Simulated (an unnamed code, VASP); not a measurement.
# Cross-check of Tl (hcp) between VASP and the unnamed code

One calculation is typed for both programs; each brings its own data sets. How far apart do they land? The cell is taken from a series of runs on this material, whose earlier steps may have relaxed, scaled, displaced or heated it; both programs get it as it stands.

Program: the unnamed code. Level of theory: plane waves, with VASP 6.6.1 beside it; LDA. Results are calculated unless marked as measured.

### Step 1. Starting point

Symmetry: P6_3/mmc, No. 194, hexagonal system. The conventional cell has a = 3.438 Å, b = 3.438 Å, c = 5.478 Å, α = 90.00°, β = 90.00°, γ = 120.00°. Nearest to Tl lie 12 Tl at 3.38 to 3.44 Å.

### Step 2. VASP: relaxation of cell and atoms, LDA

The relaxed volume is the usual yardstick between codes: in a stiff, nearly cubic crystal its relative difference is about their pressure difference at one cell divided by the bulk modulus.

Lines of VASP's logs that name or quote its potential files are left out.

Contents of INCAR:

```
SYSTEM = Tl
PREC = Accurate ; ENCUT = 600
EDIFF = 1E-7 ; ISMEAR = -1
SIGMA = 0.05 ; LREAL = .FALSE.
LASPH = .TRUE. ; NELM = 80
ALGO = Normal ; ISIF = 3
LWAVE = .FALSE. ; LCHARG = .FALSE.
IBRION = 2 ; NSW = 80
EDIFFG = -0.01
```

Contents of POSCAR:

```
Tl
1.0
    3.4380000000      0.0000000000      0.0000000000
   -1.7190000000      2.9773953382      0.0000000000
    0.0000000000      0.0000000000      5.4780000000
Tl
2
Direct
    0.3333333333      0.6666666667      0.2500000000
    0.6666666667      0.3333333333      0.7500000000
```

Contents of KPOINTS:

```
Automatic mesh
0
G
  13 13 7
  0 0 0
```

PAW data sets: Tl_d (LDA family, release 64).

On the command line:

```sh
mpirun -np 1 vasp_std > vasp.out
```

Numbers of over 12 decimals in the logs are rounded to 6 here.

What it wrote:

```text
[banner, memory and clock lines left out]
POSCAR found type information on POSCAR Tl
 POSCAR found :  1 types and       2 ions
 LDA part: xc-table for (Slater(with rela. corr.)+CA(PZ))
 , standard interpolation
 POSCAR, INCAR and KPOINTS ok, starting setup
 FFT: planning ... GRIDC
 FFT: planning ... GRID_SOFT
 FFT: planning ... GRID
 WAVECAR not read
 entering main loop
N       E                     dE             d eps       ncg     rms          rms(c)
DAV:   1     0.138444842978E+03    0.13844E+03   -0.15615E+04  2856   0.162E+03
DAV:   2    -0.346859220801E+01   -0.14191E+03   -0.14053E+03  3008   0.320E+02
DAV:   3    -0.592054189312E+01   -0.24519E+01   -0.24369E+01  3482   0.364E+01
DAV:   4    -0.593822207275E+01   -0.17680E-01   -0.17669E-01  3239   0.277E+00
DAV:   5    -0.593837990762E+01   -0.15783E-03   -0.15783E-03  3341   0.301E-01    0.332E+00
DAV:   6    -0.588134039603E+01    0.57040E-01   -0.10828E-01  3036   0.281E+00    0.231E+00
DAV:   7    -0.587060601401E+01    0.10734E-01   -0.44612E-02  3033   0.176E+00    0.758E-01
DAV:   8    -0.586957559467E+01    0.10304E-02   -0.35259E-03  3069   0.522E-01    0.377E-02
DAV:   9    -0.586957800375E+01   -0.24091E-05   -0.14459E-05  3428   0.366E-02    0.724E-03
DAV:  10    -0.586957784514E+01    0.15861E-06   -0.11882E-06  3182   0.954E-03    0.186E-03
DAV:  11    -0.586957782115E+01    0.23990E-07   -0.24355E-07  1799   0.432E-03
   1 F= -.58695778E+01 E0= -.58661950E+01  d E =-.586958E+01
[...]
2 F= -.58757003E+01 E0= -.58723895E+01  d E =-.612247E-02
[...]
3 F= -.58757427E+01 E0= -.58724317E+01  d E =-.616485E-02
[...]
4 F= -.58765370E+01 E0= -.58732405E+01  d E =-.794353E-03
       N       E                     dE             d eps       ncg     rms          rms(c)
DAV:   1    -0.588392424478E+01   -0.73872E-02   -0.27699E-01  2950   0.418E+00    0.385E-01
DAV:   2    -0.587895997551E+01    0.49643E-02   -0.49895E-03  2940   0.702E-01    0.208E-01
DAV:   3    -0.587688582157E+01    0.20742E-02   -0.34753E-03  3039   0.566E-01    0.750E-02
DAV:   4    -0.587683894494E+01    0.46877E-04   -0.35030E-04  3079   0.159E-01    0.124E-02
DAV:   5    -0.587683723874E+01    0.17062E-05   -0.22390E-05  3108   0.436E-02    0.789E-03
DAV:   6    -0.587683680899E+01    0.42975E-06   -0.16066E-06  2944   0.115E-02    0.130E-03
DAV:   7    -0.587683678550E+01    0.23490E-07   -0.81686E-08  1554   0.264E-03
   5 F= -.58768368E+01 E0= -.58735145E+01  d E =-.109412E-02
[... lines that VASP prints between these steps are left out, but for these:]
 reached required accuracy - stopping structural energy minimisation
```

From OUTCAR (step 2):

```text
 ion  position               nearest neighbor table
   1  0.333  0.667  0.250-   2 3.38   2 3.38   2 3.38   2 3.38   2 3.38   2 3.38
   2  0.667  0.333  0.750-   1 3.38   1 3.38   1 3.38   1 3.38   1 3.38   1 3.38

----------------------------------------------------------------------------------------

  volume of cell :      56.0744

  direct lattice vectors                    reciprocal lattice vectors
     3.438000000  0.000000000  0.000000000     0.290866783  0.167932015  0.000000000
    -1.719000000  2.977395338  0.000000000     0.000000000  0.335864031  0.000000000
     0.000000000  0.000000000  5.478000000     0.000000000  0.000000000  0.182548375

 Following reciprocal coordinates:
            Coordinates               Weight
  0.000000  0.000000  0.000000      1.000000
  0.076923  0.000000  0.000000      6.000000
  0.153846 -0.000000  0.000000      6.000000
  0.230769  0.000000  0.000000      6.000000
  0.307692 -0.000000  0.000000      6.000000
  0.384615 -0.000000  0.000000      6.000000
  0.461538 -0.000000  0.000000      6.000000
  0.076923  0.076923  0.000000      6.000000
  0.153846  0.076923  0.000000     12.000000
  0.230769  0.076923  0.000000     12.000000
  0.307692  0.076923  0.000000     12.000000
  0.384615  0.076923  0.000000     12.000000
  0.461538  0.076923  0.000000      6.000000
  0.153846  0.153846  0.000000      6.000000
  0.230769  0.153846  0.000000     12.000000
  0.307692  0.153846  0.000000     12.000000
  0.384615  0.153846  0.000000     12.000000
  0.230769  0.230769  0.000000      6.000000
  0.307692  0.230769  0.000000     12.000000
  0.384615  0.230769  0.000000      6.000000
  0.307692  0.307692  0.000000      6.000000
  0.000000  0.000000  0.142857      2.000000
  0.076923  0.000000  0.142857     12.000000
  0.153846 -0.000000  0.142857     12.000000
 [... further k-points ...]
[...]
3      -4.9392      2.00000
      4      -4.8905      2.00000
      5      -4.6086      2.00000
      6      -4.5942      2.00000
      7      -4.4046      2.00000
      8      -4.2901      2.00000
      9      -4.2703      2.00000
     10      -4.2226      2.00000
     11       0.8633      2.00000
     12       1.9542      2.00000
     13       6.2547      1.99987
     14       7.5447      0.00000
     15       8.2150      0.00000
     16       9.8513      0.00000
     17      10.7605      0.00000

 k-point    14 :       0.1538    0.1538    0.0000
  band No.  band energies     occupation
      1      -4.9925      2.00000
      2      -4.9569      2.00000
      3      -4.8948      2.00000
      4      -4.8173      2.00000
      5      -4.6910      2.00000
      6      -4.5961      2.00000
      7      -4.5617      2.00000
      8      -4.4963      2.00000
      9      -4.4796      2.00000
     10      -4.2493      2.00000
     11      -2.1793      2.00000
     12       2.7398      2.00000
     13       5.5173      2.00000
     14       8.8303      0.00000
     15       9.6896      0.00000
     16      13.6382      0.00000
     17      14.6738      0.00000

 k-point    15 :       0.2308    0.1538    0.0000
  band No.  band energies     occupation
      1      -5.0314      2.00000
      2      -4.9830      2.00000
      3      -4.9241      2.00000
      4      -4.8394      2.00000
      5      -4.6596      2.00000
      6      -4.5539      2.00000
      7      -4.5374      2.00000
      8      -4.5018      2.00000
      9      -4.3627      2.00000
     10      -4.2422      2.00000
     11      -1.3521      2.00000
     12       3.1043      2.00000
     13       6.3929      1.99799
     14       7.3116      0.00002
     15       8.6392      0.00000
     16      11.9594      0.00000
     17      13.6179      0.00000

 k-point    16 :       0.3077    0.1538    0.0000
  band No.  band energies     occupation
      1      -5.0788      2.00000
      2      -5.0572      2.00000
      3      -4.8940      2.00000
      4      -4.8513      2.00000
      5      -4.6238      2.00000
      6      -4.6017      2.00000
      7      -4.5085      2.00000
      8      -4.4040      2.00000
      9      -4.2888      2.00000
     10      -4.2372      2.00000
     11      -0.3338      2.00000
     12       3.1246      2.00000
     13       6.2300      1.99992
     14       7.4024      0.00000
     15       8.0744      0.00000
     16      10.2805      0.00000
     17      12.1647      0.00000

 [... further k-points ...]

------------------------ aborting loop because EDIFF is reached ----------------------------------------

  FORCE on cell =-STRESS in cart. coord.  units (eV):
  Direction    XX          YY          ZZ          XY          YZ          ZX
  --------------------------------------------------------------------------------------
  augment   199.15191   199.15193   199.02012     0.00002     0.00000    -0.00000
  -------------------------------------------------------------------------------------
  Total        0.0182634      0.0182634      0.0193311     -0.0000000      0.0000000      0.0000000
  in kB        0.5342425      0.5342425      0.5654747     -0.0000000      0.0000000      0.0000000
  external PRESSURE =       0.5446532 kB  Pullay stress =       0.0000000 kB

 VOLUME and BASIS-vectors are now :
 -----------------------------------------------------------------------------
  energy-cutoff  :      600.00
  volume of cell :       54.77
      direct lattice vectors                 reciprocal lattice vectors
     3.438126293  0.000000000  0.000000000     0.290856099  0.167925847 -0.000000000
    -1.719063147  2.977504711 -0.000000000     0.000000000  0.335851694 -0.000000000
     0.000000000  0.000000000  5.350331208     0.000000000  0.000000000  0.186904317

 POSITION                                       TOTAL-FORCE (eV/Angst)
 -----------------------------------------------------------------------------------
     -0.00000      1.98500      1.33758         0.000000      0.000000      0.000000
      1.71906      0.99250      4.01275        -0.000000     -0.000000     -0.000000
 -----------------------------------------------------------------------------------
    total drift:                               -0.000000      0.000000      0.000000

  FREE ENERGIE OF THE ION-ELECTRON SYSTEM (eV)
  ---------------------------------------------------
  free  energy   TOTEN  =        -5.8768367855 eV

  energy  without entropy=       -5.8701922836  energy(sigma->0) =       -5.87351453

 reached required accuracy - stopping structural energy minimisation

[... 8 further parts left out ...]
```

CONTCAR:

```
Tl
   1.00000000000000
     3.4381262932504106    0.0000000000000000    0.0000000000000000
    -1.7190631466252053    2.9775047113631832   -0.0000000000000000
     0.0000000000000000    0.0000000000000000    5.3503312082688854
  Tl
     2
Direct
     0.3333333332999970    0.6666666667000030    0.2500000000000000
     0.6666666667000030    0.3333333332999970    0.7500000000000000
```

### Step 3. The unnamed code: relaxation of cell and atoms, LDA

The unnamed code runs on its default PAW (the set named soft_2) files.

The same cell, functional (in two slightly different forms), mesh and smearing now go to the unnamed code.

Contents of input.yaml:

```yaml
crystal:
  lattice:
    - [3.438, 0.0, 0.0]
    - [-1.719, 2.9773953382, 0.0]
    - [0.0, 0.0, 5.478]
  atoms:
    - { symbol: Tl, position: [0.3333333333, 0.6666666667, 0.25] }
    - { symbol: Tl, position: [0.6666666667, 0.3333333333, 0.75] }
basis:
  ecutwfc: 420
  xc_grid: 2
hamiltonian:
  xc: lda
kpoints:
  mp_grid: { grid: [13, 13, 7] }
scf:
  occupations: { method: fermi_dirac, width: 0.05 }
  max_iter: 150
output:
  forces: true
  stress: true
relax:
  f_tol: 0.01
  max_steps: 60
  cell: {}
checkpoint:
  write: "../lda.run"
  compress: false
  write_wavefunctions: false
  write_every: 100000
```

On the command line:

```sh
dft run input.yaml --threads 1 --pin off --max-ram 2826MiB --backend cpu --events-out ev --progress --plain --runs-dir out
```

What it wrote:

```text
Engine: dft, aarch64-unknown-linux-gnu
Pseudopotentials: kind: paw
Pseudopotential: Tl, paw, valence charge 13, recommended cutoff 420 eV (normal), Tl.paw
Functional definition: SPW92
  exchange = slater_x
  correlation = pw_c
Crystal: 2 atoms, lattice volume = 56.074 Å³
Basis set: ecut = 420 eV, 1087 PW (Γ), exchange–correlation on 48×48×80 points (8 copies of the dense FFT grid, shifted against one another)
Bands: 17, of which v1, the nominal top of the filled ones, is band 13 counted from 1 (12 counted from 0)
Symmetry: 24 space group operations
Space group: P63/mmc (ITA 194), of the structure as read, at distance tolerance 3.8e-5 Å
k-points: 84 of 1183
Non-local potential: Tl, projectors of the file, l = 0: 2, l = 1: 2, l = 2: 2, l = 3: 1
PAW form: soft (Blöchl's): semilocal exchange-correlation on the pseudo side does not see the compensation charge
PAW frozen core: Tl, regenerated for the run's functional, and the local potential with it (the file was generated under x = pbe(κ = 0.804, μ = 0.219515), c = pbe(β = 0.066725))
PAW one-centre angular grid: Tl, 590 points (default); XC on 64 Gauss nodes
Initial density: superposition of atomic densities (neutral atoms: chi_scale 0, normalization atom), corrected by the library's trained network
Initial wavefunctions: pseudopotential atomic-orbital guess
Functional: x = slater, c = lda
SCF iter   1: F=—  HF=-22293.190124 eV  |F-HF|=—  |Δ(HF+E_count)|=         —  Δρ=5.01e-3  dr2=1.15e-2  ethr=1.77e-3  ⟨swp⟩=6.1  Hψ=7189  notcnv=0
preconditioner: auto → Kerker (q_TF=auto, 2.400 Å⁻¹)  [metal: Δε(μ)=0.067 eV  Ē_g=13.686 eV  σ=0.050 eV  W_gap=0.29  n_scr=10 (ndim 8)  ℏωp=25.3 eV  f_vac=0.000  D(μ)=0.80/eV (n_scr^D=2)]
SCF iter   2: F=—  HF=-22293.184472 eV  |F-HF|=—  |Δ(HF+E_count)|=   5.65e-3  Δρ=2.01e-3  dr2=1.95e-3  ethr=4.42e-5  ⟨swp⟩=2.8  Hψ=3292  notcnv=0
SCF iter   3: F=—  HF=-22293.183712 eV  |F-HF|=—  |Δ(HF+E_count)|=   7.60e-4  Δρ=2.56e-4  dr2=4.24e-5  ethr=7.52e-6  ⟨swp⟩=2.0  Hψ=2326  notcnv=0
SCF iter   4: F=—  HF=-22293.183705 eV  |F-HF|=—  |Δ(HF+E_count)|=   6.51e-6  Δρ=8.74e-5  dr2=4.41e-6  ethr=1.63e-7  ⟨swp⟩=2.0  Hψ=2508  notcnv=0
SCF iter   5: F=—  HF=-22293.183704 eV  |F-HF|=—  |Δ(HF+E_count)|=   1.10e-6  Δρ=2.93e-5  dr2=4.02e-7  ethr=1.70e-8  ⟨swp⟩=2.2  Hψ=2496  notcnv=0
SCF iter   6: F=-22293.183704 eV  HF=-22293.183704 eV  |F-HF|=2.99e-9  |Δ(HF+E_count)|=   7.50e-8  Δρ=4.31e-6  dr2=1.43e-8  ethr=3.85e-10  ⟨swp⟩=4.0  Hψ=5044  notcnv=0
SCF 1 converged in 6 iterations: F = -22293.183704 eV  dr2 = 1.43e-8
  greatest PAW one-centre occupation: 0.962 electrons in one spin orbital (limit 2), on the Tl atom at site 1 (counted from 0), in its partial waves of l = 2
relax step   1: F+E_penalty+E_count = -22293.18370403 eV  Δ(F+E_penalty+E_count) = +0.000e0 eV  max|allowed force component| = 5.089e-17 eV/Å  Δτ_max = 0.0000 Å  P = -1.095 GPa  Ω = 56.074 Å³  (6 SCF iters, dr2 threshold 1.00e-7 eV, accepted)
[...]
relax step   2: F+E_penalty+E_count = -22293.19199225 eV  Δ(F+E_penalty+E_count) = -8.288e-3 eV  max|allowed force component| = 1.272e-17 eV/Å  Δτ_max = 0.0000 Å  P = +0.008 GPa  Ω = 54.602 Å³  energy of the carried Pulay correction = +3.509e-4 eV  (4 SCF iters, dr2 threshold 2.00e-7 eV, accepted)
[...]
relax step   3: F+E_penalty+E_count = -22293.19259656 eV  Δ(F+E_penalty+E_count) = -6.043e-4 eV  max|allowed force component| = 2.891e-18 eV/Å  Δτ_max = 0.0000 Å  P = +0.091 GPa  Ω = 54.539 Å³  energy of the carried Pulay correction = +3.677e-4 eV  (4 SCF iters, dr2 threshold 2.00e-7 eV, accepted)
[...]
relax step   4: F+E_penalty+E_count = -22293.19263710 eV  Δ(F+E_penalty+E_count) = -4.055e-5 eV  max|allowed force component| = 8.095e-18 eV/Å  Δτ_max = 0.0000 Å  P = +0.014 GPa  Ω = 54.649 Å³  energy of the carried Pulay correction = +3.415e-4 eV  (4 SCF iters, dr2 threshold 4.06e-8 eV, accepted)
[...]
relax step   5: F+E_penalty+E_count = -22293.19230999 eV  Δ(F+E_penalty+E_count) = +3.271e-4 eV  max|allowed force component| = 9.830e-18 eV/Å  Δτ_max = 0.0000 Å  P = +0.012 GPa  Ω = 54.649 Å³  stress off target by 1.57e-2 GPa  SCF on the basis re-selected at this cell (its energy is not comparable with the rows above)  (4 SCF iters)
basis re-selected at this cell: Δ(F+E_penalty+E_count) = +3.271e-4 eV, ΔP = -0.002 GPa vs the last step (what re-selecting the basis moved, of the pressure what is left beyond the Pulay correction that the steps carried, after the strain that the cell walked since its last selection, with what the two solves' SCF thresholds leave and, on support functions, any second-order correction that the steps lacked; it is no measure of the basis error at this ecutwfc). The dense FFT grid was sized anew with the basis: this SCF ran on 24×24×36 points, the steps before it on 24×24×40, so part of this shift can come from that change (see relax.cell in the input reference). [rest of the remark cut]
SCF converged after 4 iterations
Free energy (F): -22293.192310 eV
Harris-Foulkes:  -22293.192310 eV  (|F-HF|=1.09e-11)
Internal energy: -22293.185715 eV  (E = F + TS)
E sigma→0 (E₀):  -22293.189013 eV
Entropy (-TS):   -0.006595 eV (-3.297 meV/atom)
Fermi energy:    10.660544 eV
--- Per-component energies (eV) ---
  E_band       = 23.329232
  E_kinetic    = 667.774057
  E_local      = -1701.802353  (includes V_loc(G=0)·N_el)
  E_nonlocal   = 642.682574
  E_hartree    = 625.612689
  E_xc         = -458.442148
  E_vxc        = -286.931983  (∫ρ·V_xc dr)
  E_paw        = -19736.005622  (= ΣΔE_a)
  E_vpaw       = -549.618608  (= ΣTr[D̂ρ^β])
  E_aug_tail   = 0.000064  (compensation charges beyond the density's cutoff)
  E_ewald      = -2332.721854
  E_core_change = -0.283122  (= ΣΔE_core)
  E_smearing   = -0.006595  (= −TS)
  E_closure    = 0.000000  (closes the sum)
  Σ components = -22293.192310   (vs F -22293.192310, Δ=0.00e0)
--- Forces (eV/Å), atoms counted from 1 ---
  atom   1  Tl    -0.00000000     0.00000000    -0.00000000
  atom   2  Tl    -0.00000000    -0.00000000     0.00000000
  max |Σ_I F_I| component: 9.25e-18 eV/Å
--- Stress (GPa, compression-positive) ---
        0.015693      -0.000000       0.000000
       -0.000000       0.015693       0.000000
        0.000000       0.000000       0.005425
  P = ⅓ Tr σ = 0.0123 GPa (0.123 kbar)
--- Relaxed structure (4 steps of the walk, 4 accepted, 1 SCFs on fresh bases) ---
  F+E_penalty+E_count = -22293.19230999 eV   max|allowed force component| = 9.830e-18 eV/Å   (the final SCF, on the basis selected at the relaxed cell)
  cell:  # Å, volume = 54.6492 Å³
    - [3.436302, 0, 1.5869242953681255e-18]
    - [-1.718151, 2.975925, -7.934621476840617e-19]
    - [2.5285547673189365e-18, 0, 5.344055]
  atoms:
    - { symbol: Tl, position: [0.333333, 0.666667, 0.25] }
    - { symbol: Tl, position: [0.666667, 0.333333, 0.750000] }
```

It took 35 s on 1 thread of Arm Neoverse V2, overloaded host.

### Step 4. Side by side

Known differences besides the potentials themselves: the two LDA forms differ slightly; the cutoff is 420 eV in the unnamed code and 600 eV in VASP; VASP's log shows a relativistic correction to its local exchange, the unnamed code's none; the unnamed code adds a Pulay correction to the stress that steers its cell, VASP none. Total energies have different zeros and are not compared.

Both answers:

```csv
quantity,unnamed code,VASP,difference
volume (Å³),54.65,54.77,-0.22 %
"edge a after relaxation, in the typed setting (Å)",3.436,3.438,-0.05 %
"edge c after relaxation, in the typed setting (Å)",5.344,5.350,-0.12 %
```

### Step 5. Summary of results

| Property | Result |
| --- | --- |
| difference in volume (relaxation of cell and atoms, LDA) | -0.22 % |

In words: The difference in volume is -0.22 % (relaxation of cell and atoms, LDA), within the 1.2 % picked in this series as the mark of a large difference, as far as the stopping tolerances let one tell. How closely two codes agree says nothing of how well the functional describes the real material.

[Lines on the potential files, build, host, timing and source positions are cut from VASP's logs without a mark.]

[Logs are printed without paths, hosts, clocks, repeated set-up lines and the standing remarks that a program may print on its own settings, such as how far it seeks lower states.]

[Hosts, paths, dates, database ids (printed as entryN), source tags and the programs' standing remarks are cut or masked in the printed files.]

[VASP runs that did not converge can be left out without a line of their own.]
